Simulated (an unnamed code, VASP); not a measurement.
# ScF3 in two plane-wave programs, part 2 of 2

One calculation is typed for both programs; each brings its own data sets and cutoff. How far apart do they land?

VASP 6.6.1 and the unnamed code.

So far: Set-up; VASP: relaxation of cell and atoms, PBEsol.

**3. The unnamed code: relaxation of cell and atoms, PBEsol**

Level of this step: the unnamed code beside VASP: Kohn-Sham DFT, plane waves, PBEsol (unnamed code).

The unnamed code runs on its default PAW (the set named soft_2) files.

The same cell, functional, mesh and smearing now go to the unnamed code, which takes its cutoff from its data sets.

input.yaml

```yaml
crystal:
  lattice:
    - [4.0521798115, 0.0, 0.0]
    - [0.0, 4.0521798115, 0.0]
    - [0.0, 0.0, 4.0521798115]
  atoms:
    - { symbol: Sc, position: [0.0, 0.0, 0.0] }
    - { symbol: F, position: [0.0, 0.0, 0.5] }
    - { symbol: F, position: [0.0, 0.5, 0.0] }
    - { symbol: F, position: [0.5, 0.0, 0.0] }
hamiltonian:
  xc: pbesol
  pseudopotentials: { kind: paw }
kpoints:
  mp_grid: { grid: [6, 6, 6] }
scf:
  occupations: { method: gaussian, width: 0.03 }
relax:
  f_tol: 0.01
  max_steps: 60
  cell: { stress_tol: 0.05 }
output:
  forces: true
  stress: true
  write_density: true
  write_potential: true
  elf: true
  volumetric_format: npy
```

Command:

```console
$ dft run input.yaml --threads 4 --pin off --max-ram 9216MiB --backend cpu --events-out ev --progress --plain --runs-dir out
```

Numbers of over 12 decimals in the logs are rounded to 6 here.

The log of the run:

```text
Engine: dft, x86_64-unknown-linux-gnu
Pseudopotentials: kind: paw
Pseudopotential: Sc, paw, valence charge 11, recommended cutoff 420 eV (normal), Sc.paw
Pseudopotential: F, paw, valence charge 7, recommended cutoff 420 eV (normal), F.paw
Functional definition: PBEsol
  exchange = pbesol_x
  correlation = pbesol_c
Crystal: 4 atoms, lattice volume = 66.537 Å³
Basis set: ecut = 420 eV, 1309 PW (Γ), exchange–correlation on 60×60×60 points (8 copies of the dense FFT grid, shifted against one another)
Bands: 20, of which v1, the nominal top of the filled ones, is band 16 counted from 1 (15 counted from 0)
Symmetry: 48 space group operations
Space group: Pm-3m (ITA 221), of the structure as read, at distance tolerance 4.1e-5 Å
k-points: 20 of 216
Non-local potential: Sc, projectors of the file, l = 0: 3, l = 1: 2, l = 2: 3, l = 3: 1
Non-local potential: F, projectors of the file, l = 0: 2, l = 1: 2, l = 2: 1
PAW form: soft (Blöchl's): semilocal exchange-correlation on the pseudo side does not see the compensation charge
PAW frozen core: Sc, regenerated for the run's functional, and the local potential with it (the file was generated under x = pbe(κ = 0.804, μ = 0.219515), c = pbe(β = 0.066725))
PAW frozen core: F, regenerated for the run's functional, and the local potential with it (the file was generated under x = pbe(κ = 0.804, μ = 0.219515), c = pbe(β = 0.066725))
PAW one-centre angular grid: Sc, 590 points (default); XC on 64 Gauss nodes
PAW one-centre angular grid: F, 110 points (default); XC on 64 Gauss nodes
Initial density: superposition of atomic densities (neutral atoms: chi_scale 0, normalization atom), corrected by the library's trained network
Initial wavefunctions: pseudopotential atomic-orbital guess
Functional: x = pbesol(κ = 0.804, μ = 0.123457), c = pbesol(β = 0.046)
SCF iter   1: F=—  HF=-4520.200311 eV  |F-HF|=—  |Δ(HF+E_count)|=         —  Δρ=1.24e-2  dr2=6.31e-2  ethr=1.77e-3  ⟨swp⟩=5.8  Hψ=1770  notcnv=0
preconditioner: auto → Resta (q_TF=auto, 2.415 Å⁻¹)  ε∞=3.2  [insulator: Δε(μ)=5.954 eV  Ē_g=16.874 eV  σ=0.030 eV  W_gap=1.00  n_scr=18 (ndim 8)  ℏωp=24.9 eV  f_vac=0.296  D(μ)=0.00/eV (n_scr^D=0)  ε∞_Penn≈3.2]
SCF iter   2: F=—  HF=-4520.184035 eV  |F-HF|=—  |Δ(HF+E_count)|=   1.63e-2  Δρ=3.13e-3  dr2=3.62e-3  ethr=1.97e-4  ⟨swp⟩=2.0  Hψ=824  notcnv=0
SCF iter   3: F=—  HF=-4520.183110 eV  |F-HF|=—  |Δ(HF+E_count)|=   9.25e-4  Δρ=8.03e-4  dr2=2.75e-4  ethr=1.13e-5  ⟨swp⟩=2.0  Hψ=663  notcnv=0
SCF iter   4: F=—  HF=-4520.183147 eV  |F-HF|=—  |Δ(HF+E_count)|=   3.72e-5  Δρ=1.73e-4  dr2=1.55e-5  ethr=8.59e-7  ⟨swp⟩=2.0  Hψ=800  notcnv=0
SCF iter   5: F=—  HF=-4520.183665 eV  |F-HF|=—  |Δ(HF+E_count)|=   5.18e-4  Δρ=3.73e-5  dr2=7.08e-7  ethr=4.84e-8  ⟨swp⟩=2.1  Hψ=653  notcnv=0
SCF iter   6: F=-4520.183665 eV  HF=-4520.183665 eV  |F-HF|=6.34e-8  |Δ(HF+E_count)|=   3.02e-7  Δρ=7.77e-6  dr2=7.59e-8  ethr=3.13e-10  ⟨swp⟩=7.7  Hψ=2399  notcnv=0
SCF 1 converged in 6 iterations: F = -4520.183665 eV  dr2 = 7.59e-8
  greatest PAW one-centre occupation: 0.998 electrons in one spin orbital (limit 2), on the Sc atom at site 0 (counted from 0), in its partial waves of l = 0
relax step   1: F+E_penalty+E_count = -4520.18366549 eV  Δ(F+E_penalty+E_count) = +0.000e0 eV  max|allowed force component| = 8.191e-29 eV/Å  Δτ_max = 0.0000 Å  P = -2.163 GPa  Ω = 66.537 Å³  (6 SCF iters, dr2 threshold 1.00e-7 eV, accepted)
[...]
relax step   2: F+E_penalty+E_count = -4520.19646661 eV  Δ(F+E_penalty+E_count) = -1.280e-2 eV  max|allowed force component| = 3.911e-30 eV/Å  Δτ_max = 0.0000 Å  P = -0.628 GPa  Ω = 65.493 Å³  energy of the carried Pulay correction = +3.643e-3 eV  (6 SCF iters, dr2 threshold 4.00e-7 eV, accepted)
[...]
relax step   3: F+E_penalty+E_count = -4520.19874105 eV  Δ(F+E_penalty+E_count) = -2.274e-3 eV  max|allowed force component| = 7.683e-31 eV/Å  Δτ_max = 0.0000 Å  P = +0.019 GPa  Ω = 65.075 Å³  energy of the carried Pulay correction = +5.118e-3 eV  (5 SCF iters, dr2 threshold 4.00e-7 eV, accepted)
[...]
relax step   4: F+E_penalty+E_count = -4520.19410698 eV  Δ(F+E_penalty+E_count) = +4.634e-3 eV  max|allowed force component| = 3.969e-30 eV/Å  Δτ_max = 0.0000 Å  P = -0.134 GPa  Ω = 65.075 Å³  stress off target by 1.34e-1 GPa  SCF on the basis re-selected at this cell (its energy is not comparable with the rows above)  (7 SCF iters)
[...]
relax step   5: F+E_penalty+E_count = -4520.19444821 eV  Δ(F+E_penalty+E_count) = -3.412e-4 eV  max|allowed force component| = 3.147e-30 eV/Å  Δτ_max = 0.0000 Å  P = -0.001 GPa  Ω = 64.989 Å³  energy of the carried Pulay correction = +3.051e-4 eV  (5 SCF iters, dr2 threshold 4.46e-8 eV, accepted)
[...]
relax step   6: F+E_penalty+E_count = -4520.19375942 eV  Δ(F+E_penalty+E_count) = +6.888e-4 eV  max|allowed force component| = 2.453e-30 eV/Å  Δτ_max = 0.0000 Å  P = -0.008 GPa  Ω = 64.989 Å³  stress off target by 8.15e-3 GPa  SCF on the basis re-selected at this cell (its energy is not comparable with the rows above)  (6 SCF iters)
basis re-selected at this cell: Δ(F+E_penalty+E_count) = +6.888e-4 eV, ΔP = -0.007 GPa vs the last step (what re-selecting the basis moved, of the pressure what is left beyond the Pulay correction that the steps carried, after the strain that the cell walked since its last selection, with what the two solves' SCF thresholds leave and, on support functions, any second-order correction that the steps lacked; it is no m [...]
SCF converged after 6 iterations
Free energy (F): -4520.193759 eV
Harris-Foulkes:  -4520.193759 eV  (|F-HF|=1.46e-11)
Internal energy: -4520.193759 eV  (E = F + TS)
E sigma→0 (E₀):  -4520.193759 eV
Fermi energy:    2.790306 eV
--- Per-component energies (eV) ---
  E_band       = -391.576748
  E_kinetic    = 880.261854
  E_local      = -3374.880530  (includes V_loc(G=0)·N_el)
  E_nonlocal   = 299.249456
  E_hartree    = 1273.964303
  E_xc         = -340.059723
  E_vxc        = -433.782916  (∫ρ·V_xc dr)
  E_paw        = -1511.231940  (= ΣΔE_a)
  E_vpaw       = -310.359346  (= ΣTr[D̂ρ^β])
  E_aug_tail   = 0.006215  (compensation charges beyond the density's cutoff)
  E_ewald      = -1747.759747
  E_core_change = 0.256353  (= ΣΔE_core)
  E_smearing   = -0.000000  (= −TS)
  E_closure    = -0.000000  (closes the sum)
  Σ components = -4520.193759   (vs F -4520.193759, Δ=0.00e0)
--- Forces (eV/Å), atoms counted from 1 ---
  atom   1  Sc    -0.00000000     0.00000000     0.00000000
  atom   2  F      0.00000000    -0.00000000     0.00000000
  atom   3  F      0.00000000     0.00000000    -0.00000000
  atom   4  F      0.00000000    -0.00000000    -0.00000000
  max |Σ_I F_I| component: 2.81e-30 eV/Å
--- Stress (GPa, compression-positive) ---
       -0.008154       0.000000       0.000000
        0.000000      -0.008154       0.000000
        0.000000       0.000000      -0.008154
  P = ⅓ Tr σ = -0.0082 GPa (-0.082 kbar)
--- Band table (eV; the first three rows and the last of 20) ---
  k-point 0: bands = [... 12 lower, -0.9162, -0.8690, -0.8690, -0.8690, 5.9222, 5.9222, 5.9222, 7.5816]
  k-point 1: bands = [... 12 lower, -1.0316, -0.9459, -0.8824, -0.8824, 5.9318, 6.1447, 6.1447, 7.5951]
  k-point 2: bands = [... 12 lower, -1.3071, -1.0048, -0.8799, -0.8799, 5.9510, 6.5873, 6.5873, 7.6084]
  k-point 19: bands = [... 12 lower, -2.5736, -0.3416, -0.3416, -0.3416, 7.5170, 7.5170, 7.5170, 10.3972]
--- Relaxed structure (4 steps of the walk, 4 accepted, 2 SCFs on fresh bases) ---
  F+E_penalty+E_count = -4520.19375942 eV   max|allowed force component| = 2.453e-30 eV/Å   (the final SCF, on the basis selected at the relaxed cell)
  cell:  # Å, volume = 64.9890 Å³
    - [4.020499, 0, 0]
    - [0, 4.020499, 0]
    - [0, 0, 4.020499]
  atoms:
    - { symbol: Sc, position: [0, 0, 0] }
    - { symbol: F, position: [0, 0, 0.5] }
    - { symbol: F, position: [0, 0.5, 0] }
    - { symbol: F, position: [0.5, 0, 0] }
```

Elapsed: 1.8 s, on 4 threads of Intel Xeon 6975P-C (Granite Rapids), shared host; peak memory 0.38 GiB; 5.4 s of CPU time.

**4. Comparison**

Known differences besides the PAW data sets themselves: both relaxations stop at a tolerance, which leaves soft axes loose, and VASP keeps its plane-wave basis; the cutoff is 420 eV in the unnamed code and 520 eV in VASP; the unnamed code makes its cores anew for this functional, VASP keeps those of its PBE data sets; VASP leaves aspherical gradient terms in its spheres out (LASPH is not set), the unnamed code keeps them; the unnamed code adds a Pulay correction to the stress that steers its cell, VASP none. Total energies have different zeros and are not compared.

Compared:

```tsv
quantity	unnamed code	VASP	difference
volume (Å³)	64.99	65.30	-0.47 %
edge a after relaxation, in the typed setting (Å)	4.021	4.027	-0.16 %
```

The walks stopped with -0.01 GPa left in the unnamed code and 0.01 GPa in VASP; each walk ends within a tolerance, so the volume difference is uncertain by about these residues over the bulk modulus, most in soft cells.

**5. What came out**

| Item | Value |
| --- | --- |
| difference in volume (relaxation of cell and atoms, PBEsol) | -0.47 % |

**Reading.** The difference in volume is -0.47 % (relaxation of cell and atoms, PBEsol), within the 1.2 % picked in this series as the mark of a large difference, as far as the stopping tolerances let one tell. Differences of this kind measure data sets and numerical settings, not the functional's error against experiment.

[Lines on the potential files, build, host, timing and source positions are cut from VASP's logs without a mark.]

[Logs are printed without paths, hosts, clocks, repeated set-up lines and the standing remarks that a program may print on its own settings, such as how far it seeks lower states.]

[Hosts, paths, dates, database ids (printed as entryN), source tags and the programs' standing remarks are cut or masked in the printed files.]
